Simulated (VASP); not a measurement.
# MoS2 with revPBE: from relaxation to properties

Aim: relax MoS2 with revPBE, compute its properties on that cell and hold them against experiment. The steps: full relaxation (revPBE), second relaxation, density, ELF and potential (revPBE), band structure (revPBE), density of states (revPBE), field gradients at the nuclei (revPBE), bands along the symmetry lines (revPBE + SOC), bands along the symmetry lines (HSE06) and vibrations at Γ (revPBE). The start is a cell from a database of measured crystal structures.

Program: VASP 6.6.1. Level of theory: revPBE; plane waves and PAW (Mo_sv, S), in the first sound run; inputs show where later runs differ. Results are calculated unless marked as measured.

Experimental background.

For MoS2, 2H (literature value), “Pressure coefficients for direct optical transitions in MoS2, MoSe2, WS2, and WSe2 crystals and semiconductor to metal transitions” (2016, pmc:4877596) quotes earlier work: lattice constant c (c, literature experiment) 12.32 Å [literature value; a second literature value of 12.30 is listed beside it].

This is a report of a sequence of runs, with most program output left out.

The database entry behind the starting cell differs from later determinations by our own check (about 0.3 % long), so it need not match the best structure at ambient conditions.

**1. Set-up**

Before any relaxation, the start is as follows. Symmetry: P6_3/mmc, No. 194, hexagonal system. Conventional cell: a = 3.169 Å, b = 3.169 Å, c = 12.324 Å, α = 90.00°, β = 90.00°, γ = 120.00°. Mo has 6 S at 2.41 Å nearest. Nearest to S lie 3 Mo at 2.41 Å. Farther neighbours and most contacts between anions are not listed.

Coordinates:

```
Mo S
1.0
     3.16900    0.00000    0.00000
    -1.58450    2.74443    0.00000
     0.00000    0.00000   12.32400
Mo S
2 4
Direct
  0.66667 0.33333 0.75000
  0.33333 0.66667 0.25000
  0.66667 0.33333 0.37700
  0.33333 0.66667 0.87700
  0.66667 0.33333 0.12300
  0.33333 0.66667 0.62300
```

**2. Full relaxation (revPBE)**

Properties are meant for the cell that this level of theory prefers, so cell and atoms are relaxed first (ISIF = 3) until forces and stress are small; EDIFFG sets the threshold. revPBE by itself binds more weakly than PBE and expands cells; dispersion terms fitted to it are the larger for that.

Input file INCAR:

```
SYSTEM = MoS2
PREC = Accurate
ENCUT = 400
EDIFF = 1E-06
NELM = 100
ISMEAR = 0
SIGMA = 0.05
LREAL = .FALSE.
ALGO = Normal
GGA = RE
LORBIT = 11
LWAVE = .FALSE.
LCHARG = .FALSE.
KPAR = 2
IBRION = 2
NSW = 60
ISIF = 3
EDIFFG = -0.01
```

Input file POSCAR:

```
MoS2
1.0
    3.1690000000      0.0000000000      0.0000000000
   -1.5845000000      2.7444345046      0.0000000000
    0.0000000000      0.0000000000     12.3240000000
Mo S
2 4
Direct
    0.6666666667      0.3333333333      0.7500000000
    0.3333333333      0.6666666667      0.2500000000
    0.6666666667      0.3333333333      0.3770000000
    0.3333333333      0.6666666667      0.8770000000
    0.6666666667      0.3333333333      0.1230000000
    0.3333333333      0.6666666667      0.6230000000
```

Input file KPOINTS:

```
Automatic mesh
0
Gamma
7 7 2
0 0 0
```

The projector-augmented-wave data sets are Mo_sv and S (PBE family, release 64).

On the command line:

```console
> mpirun -np 2 vasp_std
```

Elapsed: 11 min, on 2 MPI ranks of AMD EPYC 7R43, shared host; peak memory 0.34 GiB.

The gap is read on the k-mesh alone, so it is an upper bound where the band edges lie off the mesh. The bonds form layers, held to each other by dispersion, which revPBE lacks, so the spacing between them is unreliable. The PAW data sets were made with PBE, which is usual practice but a small mismatch for other functionals. After so large a change of volume the plane waves of the start cell no longer fit, so the final stress carries a basis-set error. The run keeps the 24 symmetry operations of its start, so it cannot find a distortion of lower symmetry.

The steps of the relaxation (22 of 29):

```csv
step,energy less that of the first step (eV),largest force (eV/Å),pressure (GPa),volume (Å³)
1,0.0000,0.0397,3.45,107.18
2,0.0137,0.8336,-3.97,113.26
4,-0.0515,0.2496,-0.10,111.12
5,-0.0646,0.0212,-0.04,112.87
6,-0.0823,0.0259,-0.03,113.61
8,-0.1621,0.0011,1.00,120.08
9,-0.1657,0.0175,1.40,121.80
10,-0.1696,0.3305,-1.46,126.77
12,-0.1802,0.0369,-0.27,126.16
13,-0.1802,0.0343,-0.26,126.19
14,-0.1807,0.0467,0.36,125.81
16,-0.1813,0.0166,0.13,126.02
17,-0.1813,0.0271,0.14,126.05
18,-0.1816,0.0506,-0.06,126.38
20,-0.1818,0.0551,-0.14,126.60
21,-0.1822,0.0359,-0.11,126.81
22,-0.1825,0.0029,-0.04,127.23
24,-0.1828,0.0161,0.00,127.53
25,-0.1835,0.0217,0.06,128.01
26,-0.1842,0.0352,0.19,128.98
28,-0.1842,0.0494,0.28,129.45
29,-0.1845,0.0026,0.00,130.04
```

```csv
cell as run,before,after,change
a (Å),3.169,3.199,+0.9 %
b (Å),3.169,3.199,+0.9 %
c (Å),12.324,14.675,+19.1 %
volume (Å³/atom),17.86,21.67,+21.3 %
```

The atoms that moved most (Å, as changes of fractional coordinates times the final cell):

```csv
atom,dx,dy,dz,length
S4,0.000,0.000,-0.301,0.301
S3,0.000,0.000,-0.301,0.301
S6,0.000,0.000,0.301,0.301
S5,0.000,0.000,0.301,0.301
```

Final coordinates:

```xyz
6
Lattice="3.1989 0.0000 0.0000 -1.5994 2.7703 0.0000 0.0000 0.0000 14.6746" Properties=species:S:1:pos:R:3 pbc="T T T"
Mo    1.5994    0.9234   11.0060
Mo    0.0000    1.8469    3.6687
S     1.5994    0.9234    5.2317
S     0.0000    1.8469   12.5690
S     1.5994    0.9234    2.1056
S     0.0000    1.8469    9.4429
```

This step gave:

```yaml
electrons: 52
bands: 31
irreducible_k_points: 16
symmetry_operations: 24
free_energy_toten: -41.56 eV
fermi_energy: 5.302 eV
pressure: -0.002411 GPa
metallic: no
valence_top_at_k: 0, 0, 0
conduction_bottom_at_k: 0.2857, 0.2857, 0
least_direct_gap_at_k: 0.2857, 0.2857, 0
scf_cycles_over_all_ionic_steps: 261
gap_on_the_k_mesh: 1.62 eV
least_direct_gap_on_the_k_mesh: 2.085 eV
```

It ends with a largest force of 0.003 eV/Å and a pressure of 0.00 GPa. The volume lies +21.3 % from that of the database's start. That is far more than a functional's usual error.

**3. Second relaxation**

A relaxation keeps the plane waves of the cell it began with, so it is repeated from the new cell, on a basis made for it.

INCAR is that of step 2.

Input file POSCAR:

```
MoS2
1.0
    3.1988695814      0.0000000000      0.0000000000
   -1.5994347907      2.7703023209      0.0000000000
    0.0000000000      0.0000000000     14.6746461223
Mo S
2 4
Direct
    0.6666666667      0.3333333333      0.7500000000
    0.3333333333      0.6666666667      0.2500000000
    0.6666666667      0.3333333333      0.3565128654
    0.3333333333      0.6666666667      0.8565128654
    0.6666666667      0.3333333333      0.1434871346
    0.3333333333      0.6666666667      0.6434871346
```

KPOINTS is that of step 2.

On the command line:

```console
> mpirun -np 2 vasp_std
```

The job ended after 5.5 min (2 MPI ranks; peak memory 0.41 GiB).

The steps of the relaxation:

```csv
step,energy less that of the first step (eV),largest force (eV/Å),pressure (GPa),volume (Å³)
1,0.0000,0.0075,0.09,130.04
2,0.0000,0.0376,-0.10,130.28
3,-0.0001,0.0279,-0.04,130.20
4,-0.0001,0.0267,-0.03,130.27
5,-0.0004,0.0223,-0.02,130.46
6,-0.0008,0.0131,0.00,130.84
7,-0.0015,0.0073,0.04,131.60
8,-0.0018,0.0509,0.14,133.13
9,-0.0019,0.0464,0.12,133.22
10,-0.0020,0.0327,0.05,133.46
11,-0.0021,0.0061,-0.08,133.96
12,-0.0021,0.0062,-0.07,133.94
13,-0.0022,0.0059,-0.01,133.89
```

```csv
"conventional cell, symmetrised",before,after,change
a (Å),3.199,3.200,+0.0 %
b (Å),3.199,3.200,+0.0 %
c (Å),14.675,15.098,+2.9 %
volume (Å³/atom),21.67,22.32,+3.0 %
```

The atoms that moved most (Å, as changes of fractional coordinates times the final cell):

```csv
atom,dx,dy,dz,length
S4,0.000,0.000,-0.046,0.046
S3,0.000,0.000,-0.046,0.046
S6,0.000,0.000,0.046,0.046
S5,0.000,0.000,0.046,0.046
```

The relaxed structure:

```cif
data_structure
_symmetry_space_group_name_H-M 'P 1'
_symmetry_Int_Tables_number 1
_cell_length_a 3.2000
_cell_length_b 3.2000
_cell_length_c 15.0982
_cell_angle_alpha 90.000
_cell_angle_beta 90.000
_cell_angle_gamma 120.000
_cell_volume 133.89
loop_
_atom_site_label
_atom_site_type_symbol
_atom_site_fract_x
_atom_site_fract_y
_atom_site_fract_z
_atom_site_occupancy
Mo1 Mo 0.66667 0.33333 0.75000 1
Mo2 Mo 0.33333 0.66667 0.25000 1
S3 S 0.66667 0.33333 0.35348 1
S4 S 0.33333 0.66667 0.85348 1
S5 S 0.66667 0.33333 0.14652 1
S6 S 0.33333 0.66667 0.64652 1
```

Numbers from this step:

```yaml
free_energy_toten: -41.63 eV
fermi_energy: 4.788 eV
pressure: -0.01264 GPa
scf_cycles_over_all_ionic_steps: 106
gap_on_the_k_mesh: 1.656 eV
least_direct_gap_on_the_k_mesh: 2.090 eV
```

It ends with a largest force of 0.006 eV/Å and a pressure of -0.01 GPa.

**4. Density, ELF and potential (revPBE)**

A single point on the relaxed cell gives a clean self-consistent state, with density, ELF and potential written out.

INCAR: that of step 3 with these lines changed.

```diff
@@ -12,7 +12,5 @@
 LWAVE = .FALSE.
-LCHARG = .FALSE.
-KPAR = 2
-IBRION = 2
-NSW = 60
-ISIF = 3
-EDIFFG = -0.01
+LCHARG = .TRUE.
+ISIF = 2
+LELF = .TRUE.
+LVHAR = .TRUE.
```

Input file POSCAR:

```
MoS2
1.0
    3.2000069856      0.0000000000      0.0000000000
   -1.6000034928      2.7712873418      0.0000000000
    0.0000000000      0.0000000000     15.0981737458
Mo S
2 4
Direct
    0.6666666667      0.3333333333      0.7500000000
    0.3333333333      0.6666666667      0.2500000000
    0.6666666667      0.3333333333      0.3534826125
    0.3333333333      0.6666666667      0.8534826125
    0.6666666667      0.3333333333      0.1465173875
    0.3333333333      0.6666666667      0.6465173875
```

KPOINTS is that of step 3.

On the command line:

```console
> mpirun -np 2 vasp_std
```

Run time: 59 s. Hardware: 2 MPI ranks; peak memory 0.27 GiB; 1.9 min of CPU time.

This step gave:

* SCF cycles: 16
* bands: 32
* free energy (TOTEN): -41.64 eV
* Fermi energy: 4.863 eV
* pressure: 0.02223 GPa
* least direct gap on the k-mesh: 2.09 eV

Valence electrons inside each PAW sphere by angular momentum. Sphere charges, by row:

```csv
atom,s (e),p (e),d (e),tot (e)
Mo1,2.284,6.213,3.908,12.41
Mo2,2.284,6.213,3.908,12.41
S3,1.365,2.34,0,3.705
S4,1.365,2.34,0,3.705
S5,1.365,2.34,0,3.705
S6,1.365,2.34,0,3.705
```

Valence density in the ac plane at fractional y = 0.333, with atoms of Mo and S within 0.2 Å of it. It is the smooth field of the valence electrons, not physical close to the nuclei.

Ten steps, logarithmic in the rise over the least value, from '0' (0.0 e/Å³) to '9' (6.7 e/Å³), each cell a mean:
```
00000000000000000
11111110000000001
33333332211111122
44444443332222333
44444444566776544
43333346899999875
43333345789999865
44444444445554444
44444433322222233
23333222111001112
00111000000000000
00000000000000000
00000000000000000
10000112233333321
32111234555555554
43222345665335655
43333344555555554
44555443333333333
44444444444444444
43333345565555554
43222345665345655
21111223455555543
00000001122222211
00000000000000000
```
Columns run along a (3.2 Å), rows up along c (15.1 Å). Atoms in or near the plane, at fractional coordinates: Mo at (0.67, 0.75), S at (0.67, 0.35), S at (0.67, 0.15).

ELF in the ac plane at fractional y = 0.333, with atoms of Mo and S within 0.2 Å of it. It is the smooth field of the valence electrons, not physical close to the nuclei.

Values, 24 rows by 14 columns, each cell a mean:
```
0.06 0.10 0.12 0.11 0.08 0.04 0.02 0.01 0.00 0.00 0.00 0.00 0.01 0.02
0.40 0.53 0.58 0.56 0.47 0.30 0.15 0.06 0.02 0.01 0.01 0.03 0.08 0.20
0.66 0.74 0.76 0.75 0.69 0.56 0.37 0.20 0.10 0.07 0.07 0.12 0.25 0.46
0.71 0.75 0.75 0.75 0.72 0.63 0.48 0.31 0.21 0.17 0.18 0.24 0.37 0.56
0.44 0.56 0.61 0.59 0.50 0.37 0.30 0.34 0.44 0.49 0.47 0.38 0.30 0.30
0.20 0.24 0.30 0.28 0.21 0.29 0.54 0.69 0.64 0.50 0.56 0.68 0.64 0.41
0.23 0.31 0.37 0.35 0.26 0.26 0.44 0.62 0.67 0.63 0.65 0.66 0.54 0.33
0.57 0.66 0.69 0.68 0.62 0.48 0.34 0.28 0.30 0.33 0.31 0.27 0.28 0.40
0.71 0.76 0.76 0.76 0.73 0.63 0.48 0.30 0.19 0.15 0.16 0.22 0.37 0.56
0.60 0.71 0.74 0.73 0.65 0.49 0.30 0.14 0.06 0.04 0.05 0.08 0.19 0.38
0.27 0.39 0.44 0.43 0.34 0.20 0.09 0.03 0.01 0.01 0.01 0.02 0.05 0.12
0.02 0.03 0.04 0.04 0.02 0.01 0.01 0.00 0.00 0.00 0.00 0.00 0.00 0.01
0.04 0.01 0.00 0.01 0.02 0.09 0.20 0.32 0.41 0.45 0.44 0.37 0.27 0.14
0.33 0.10 0.03 0.04 0.20 0.52 0.74 0.85 0.90 0.91 0.91 0.88 0.81 0.66
0.59 0.26 0.09 0.14 0.43 0.75 0.86 0.89 0.88 0.86 0.87 0.89 0.88 0.82
0.66 0.37 0.18 0.24 0.53 0.77 0.82 0.76 0.58 0.38 0.46 0.68 0.81 0.82
0.39 0.21 0.14 0.16 0.30 0.53 0.69 0.74 0.71 0.66 0.68 0.73 0.73 0.63
0.21 0.28 0.33 0.32 0.26 0.21 0.23 0.28 0.30 0.31 0.31 0.30 0.26 0.21
0.21 0.22 0.24 0.24 0.22 0.26 0.34 0.42 0.46 0.47 0.47 0.45 0.39 0.30
0.52 0.27 0.15 0.19 0.39 0.66 0.78 0.78 0.69 0.59 0.63 0.74 0.79 0.74
0.66 0.35 0.16 0.22 0.52 0.78 0.83 0.79 0.64 0.48 0.54 0.72 0.82 0.82
0.53 0.20 0.07 0.10 0.36 0.71 0.85 0.90 0.92 0.93 0.93 0.92 0.89 0.80
0.22 0.06 0.02 0.03 0.12 0.38 0.62 0.76 0.83 0.86 0.85 0.80 0.70 0.52
0.01 0.00 0.00 0.00 0.01 0.03 0.07 0.13 0.18 0.22 0.20 0.16 0.10 0.05
```
Columns run along a (3.2 Å), rows up along c (15.1 Å). Atoms in or near the plane, at fractional coordinates: Mo at (0.67, 0.75), S at (0.67, 0.35), S at (0.67, 0.15).

Electrostatic potential energy in the ac plane at fractional y = 0.333, with atoms of Mo and S within 0.2 Å of it. With pseudopotentials it is smooth inside the atoms' cores, unlike the true potential.

Ten even steps from '0' (-72 eV) to '9' (5 eV), each cell a mean:
```
99999999999999999
99999999999999999
99999999999999999
98888899999999999
99999988765555678
89999875311001246
89999986421112346
99888998887777889
98888899999999999
99999999999999999
99999999999999999
99999999999999999
99999999999999999
99999999999999999
99999998743223578
99999987300000158
98888888865445788
87666788999999998
87777888998889998
99999988642223578
99999987300000158
99999999875556789
99999999999999999
99999999999999999
```
Columns run along a (3.2 Å; values clipped at the 3rd and 97th percentile), rows up along c (15.1 Å). Atoms in or near the plane, at fractional coordinates: Mo at (0.67, 0.75), S at (0.67, 0.35), S at (0.67, 0.15).

In this run the pressure is 0.02 GPa, small enough to go on.

**5. Band structure (revPBE)**

The mesh alone shows little of the dispersion and can miss band extrema, so KPOINTS_OPT adds a path through the symmetry points after the self-consistent cycle.

INCAR: that of step 4 with these lines changed.

```diff
@@ -12,5 +12,3 @@
 LWAVE = .FALSE.
-LCHARG = .TRUE.
-ISIF = 2
-LELF = .TRUE.
-LVHAR = .TRUE.
+LCHARG = .FALSE.
+KPAR = 2
```

POSCAR is that of step 4.

KPOINTS is that of step 4.

Input file KPOINTS_OPT:

```
Line mode
16
Line-mode
Reciprocal
  0.00000000   0.00000000   0.00000000 GAMMA
  0.50000000   0.00000000   0.00000000 M

  0.50000000   0.00000000   0.00000000 M
  0.33333333   0.33333333   0.00000000 K

  0.33333333   0.33333333   0.00000000 K
  0.00000000   0.00000000   0.00000000 GAMMA

  0.00000000   0.00000000   0.00000000 GAMMA
  0.00000000   0.00000000   0.50000000 A

  0.00000000   0.00000000   0.50000000 A
  0.50000000   0.00000000   0.50000000 L

  0.50000000   0.00000000   0.50000000 L
  0.33333333   0.33333333   0.50000000 H

  0.33333333   0.33333333   0.50000000 H
  0.00000000   0.00000000   0.50000000 A

  0.50000000   0.00000000   0.50000000 L
  0.50000000   0.00000000   0.00000000 M

  0.33333333   0.33333333   0.00000000 K
  0.33333333   0.33333333   0.50000000 H
```

On the command line:

```console
> mpirun -np 2 vasp_std
```

It took 4.3 min on 2 MPI ranks; peak memory 0.47 GiB.

Spin-orbit coupling is off here; it would split degenerate levels.

This step gave:

| Property | Result |
| --- | --- |
| bands | 31 |
| Fermi energy | 4.788 eV |
| pressure | 0.02087 GPa |
| least gap on mesh and path | 1.412 eV |
| least direct gap on mesh and path | 1.627 eV |
| conduction bottom at k | 0.3333, 0.3333, 0 |
| least direct gap at k | 0.3333, 0.3333, 0 |

Electronic bands along the path, in eV, zero at the valence-band top; v1 is the highest filled band, c1 the lowest empty one:

```csv
point,v4,v3,v2,v1,c1,c2,c3
Γ,-1.73,-1.68,-0.31,0.00,2.51,2.51,2.51
0.47 of the way,-1.55,-1.36,-0.84,-0.79,1.85,2.12,2.15
M,-1.22,-1.21,-0.82,-0.82,1.98,1.98,2.48
0.47 of the way,-2.08,-2.05,-0.55,-0.54,1.89,1.91,2.72
K,-2.35,-2.35,-0.23,-0.22,1.41,1.41,2.81
0.47 of the way,-1.35,-1.27,-1.00,-1.00,1.65,1.84,2.21
Γ,-1.73,-1.68,-0.31,0.00,2.50,2.50,2.51
0.47 of the way,-1.73,-1.73,-0.26,-0.03,2.50,2.51,2.51
A,-1.73,-1.73,-0.14,-0.14,2.50,2.51,2.51
0.47 of the way,-1.46,-1.46,-0.81,-0.81,1.97,1.97,2.16
L,-1.22,-1.22,-0.82,-0.82,1.98,1.98,2.50
0.47 of the way,-2.07,-2.07,-0.54,-0.54,1.90,1.90,2.74
H,-2.35,-2.35,-0.22,-0.22,1.41,1.41,2.88
0.47 of the way,-1.31,-1.31,-1.00,-1.00,1.74,1.74,2.24
A,-1.73,-1.73,-0.14,-0.14,2.50,2.51,2.51
jump to L,-1.22,-1.22,-0.82,-0.82,1.98,1.98,2.50
0.47 of the way,-1.22,-1.22,-0.82,-0.82,1.98,1.98,2.48
M,-1.22,-1.21,-0.82,-0.82,1.98,1.98,2.48
jump to K,-2.35,-2.35,-0.23,-0.22,1.41,1.41,2.81
0.53 of the way,-2.35,-2.35,-0.23,-0.22,1.41,1.41,2.83
H,-2.35,-2.35,-0.22,-0.22,1.41,1.41,2.88
```

Of the projections kept (Mo, S), the largest for each band there; the rest of the weight can lie on other orbitals:

```csv
point,v4,v3,v2,v1,c1,c2,c3
Γ,Mo 0.61,S 0.95,Mo 0.82,Mo 0.78,Mo 0.50,Mo 0.50,Mo 0.50
M,S 0.83,S 0.83,Mo 0.70,Mo 0.71,Mo 0.96,Mo 0.96,Mo 0.92
K,S 0.62,S 0.62,Mo 0.85,Mo 0.84,Mo 0.93,Mo 0.93,Mo 0.78
Γ,Mo 0.61,S 0.95,Mo 0.82,Mo 0.78,Mo 0.50,Mo 0.50,Mo 0.50
A,Mo 0.61,Mo 0.61,Mo 0.79,Mo 0.79,Mo 0.50,Mo 0.50,Mo 0.50
L,S 0.83,S 0.83,Mo 0.70,Mo 0.70,Mo 0.96,Mo 0.96,Mo 0.91
```

The path lowers the gap by 0.24 eV against the mesh alone, so a band edge lies off the mesh.

**6. Density of states (revPBE)**

Here the states are counted by energy and projected on the atoms. The mesh is finer than in the run before.

INCAR: that of step 5 with these lines changed.

```diff
@@ -5,3 +5,3 @@
 NELM = 100
-ISMEAR = 0
+ISMEAR = -5
 SIGMA = 0.05
@@ -14 +14,2 @@
 KPAR = 2
+NEDOS = 2001
```

POSCAR is that of step 5.

Input file KPOINTS:

```
Automatic mesh
0
Gamma
10 10 2
0 0 0
```

On the command line:

```console
> mpirun -np 2 vasp_std
```

The job ended after 88 s (2 MPI ranks; peak memory 0.43 GiB).

Numbers from this step:

| Item | Value |
| --- | --- |
| irreducible k-points | 28 |
| Fermi energy | 4.584 eV |
| pressure | 0.02139 GPa |
| conduction bottom at k | 0.3, 0.3, 0 |
| least direct gap at k | 0.3, 0.3, 0 |
| gap on the k-mesh | 1.545 eV |
| least direct gap on the k-mesh | 1.875 eV |

The density of states has structure finer than the step of the table below, so its rows give means over 0.5 eV, whole bins alone (the curve runs from -12.0 to 2.33 eV). Peaks (eV: height): total -5.36: 10.1, -3.94: 13.9, -3.33: 22.1, -2.01: 13.8, -0.94: 11.9, 1.98: 23.2, 2.26: 13.5; Mo d -3.33: 7.17, -2.01: 2.54, -0.94: 6.85, 1.55: 3.02, 1.98: 16.3, 2.26: 7.68; S p -5.36: 3.14, -3.94: 4.66, -3.33: 7.84, -2.23: 3.28, -2.01: 5.95, -1.34: 2.83, 1.98: 2.72.

States under -12.0 eV and over 2.3 eV are left out. The density of states by energy, zero at the valence-band top; means over each step; values in states/eV/cell:

```csv
energy (eV),total,Mo d,S p
-6.5,0,0,0
-6.0,0.376,0.0435,0.118
-5.5,5.64,1.05,1.71
-5.0,5.10,1.15,1.64
-4.5,1.88,0.398,0.649
-4.0,7.75,1.46,2.50
-3.5,6.40,1.85,2.23
-3.0,4.43,1.35,1.52
-2.5,3.78,1.14,1.33
-2.0,7.42,1.63,3.02
-1.5,4.76,0.414,2.35
-1.0,4.80,2.30,0.967
-0.5,3.60,2.08,0.549
0.0,0.223,0.127,0.0347
0.5,0,0,0
1.0,0,0,0
1.5,0.916,0.652,0.0826
2.0,9.52,5.83,1.50
```

The gap on this mesh is 1.54 eV, over the 1.41 eV of the band run, since this mesh misses a band edge. In the top eV of the valence band the largest shares in the PAW spheres are Mo d 56 % and S p 15 %. The rest lies in smaller channels or between the spheres.

**7. Field gradients at the nuclei (revPBE)**

Field gradients probe how far the charge around each nucleus departs from cubic symmetry; LASPH keeps the non-spherical terms inside the spheres.

Input file INCAR:

```
SYSTEM = MoS2
PREC = Accurate
ENCUT = 400
EDIFF = 1E-07
NELM = 100
ISMEAR = 0
SIGMA = 0.05
LREAL = .FALSE.
ALGO = Normal
GGA = RE
LORBIT = 11
LWAVE = .FALSE.
LCHARG = .FALSE.
KPAR = 2
LEFG = .TRUE.
LASPH = .TRUE.
```

POSCAR is that of step 6.

Input file KPOINTS:

```
Automatic mesh
0
Gamma
7 7 2
0 0 0
```

On the command line:

```console
> mpirun -np 2 vasp_std
```

Elapsed: 63 s, on 2 MPI ranks; peak memory 0.41 GiB; 2.1 min of CPU time.

This step gave:

| Quantity | Value |
| --- | --- |
| SCF cycles | 18 |
| irreducible k-points | 16 |
| free energy (TOTEN) | -41.66 eV |
| Fermi energy | 4.798 eV |
| pressure | 0.02500 GPa |
| conduction bottom at k | 0.2857, 0.2857, 0 |
| least direct gap at k | 0.2857, 0.2857, 0 |
| gap on the k-mesh | 1.660 eV |
| least direct gap on the k-mesh | 2.089 eV |

Electric field gradients, by row:

```csv
atom,Vxx (V/Å²),Vyy (V/Å²),Vzz (V/Å²),asymmetry
Mo1,40.12,40.12,-80.25,0
Mo2,40.12,40.12,-80.25,0
S3,28.06,28.06,-56.12,0
S4,28.06,28.06,-56.12,0
S5,28.06,28.06,-56.12,0
S6,28.06,28.06,-56.12,0
```

The largest gradient, -80.25 V/Å², sits on Mo1 and like sites; times the quadrupole moment of a nucleus that has one, it gives the coupling that NMR and NQR see.

[end of part 1 of 2]

[Lines on the potential files, build, host, timing and source positions are cut from VASP's logs without a mark.]

[Logs are printed without paths, hosts, clocks, repeated set-up lines and the standing remarks that a program may print on its own settings, such as how far it seeks lower states.]

[Hosts, paths, dates, database ids (printed as entryN), source tags and the programs' standing remarks are cut or masked in the printed files.]

[A measured line is paired with the nearest computed mode of its activity, which favours agreement.]

[In band tables of VASP the shares of atoms and orbitals are scaled to a sum of 1 inside the atoms' spheres.]
